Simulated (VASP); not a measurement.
Data:

```xyz
2
Lattice="0.0000 3.2840 3.2840 3.2840 0.0000 3.2840 3.2840 3.2840 0.0000" Properties=species:S:1:pos:R:3 pbc="T T T"
Sn     6.5679     3.2840     3.2840
Sn     1.6420     1.6420     1.6420
```

Level of theory: r2SCAN meta-GGA, VASP's PBE PAW potentials (set 64) (plane waves; VASP). Numerical set-up: 520 eV cut-off, 10×10×10 Γ-centred mesh, first-order Methfessel-Paxton smearing of 0.10 eV, potentials Sn_d.

Give the energy at these volumes per atom, relative to the lowest: 33.21, 34.27, 35.33, 36.39, 37.45 Å³.

20.9, 5.3, 0.0, 3.3, 13.9 meV/atom. A third-order Birch-Murnaghan fit gives B0 = 42.9 GPa and B0′ = 4.9.

Measured: bulk modulus 42.8 GPa at 0 K (computed value off by +0.3 %), as given by Daniel Mejia-Rodriguez et al., Physical Review B (2018), arXiv:1807.09216 [0 K value with the zero-point phonon effect removed]; a 6.477 Å at 0 K (computed value off by +1.4 %), as given by Daniel Mejia-Rodriguez et al., Physical Review B (2018), arXiv:1807.09216 [static lattice: zero-point anharmonic expansion removed].

The compound is Sn in the diamond structure, grey tin, stable below 13 °C. It was relaxed first.
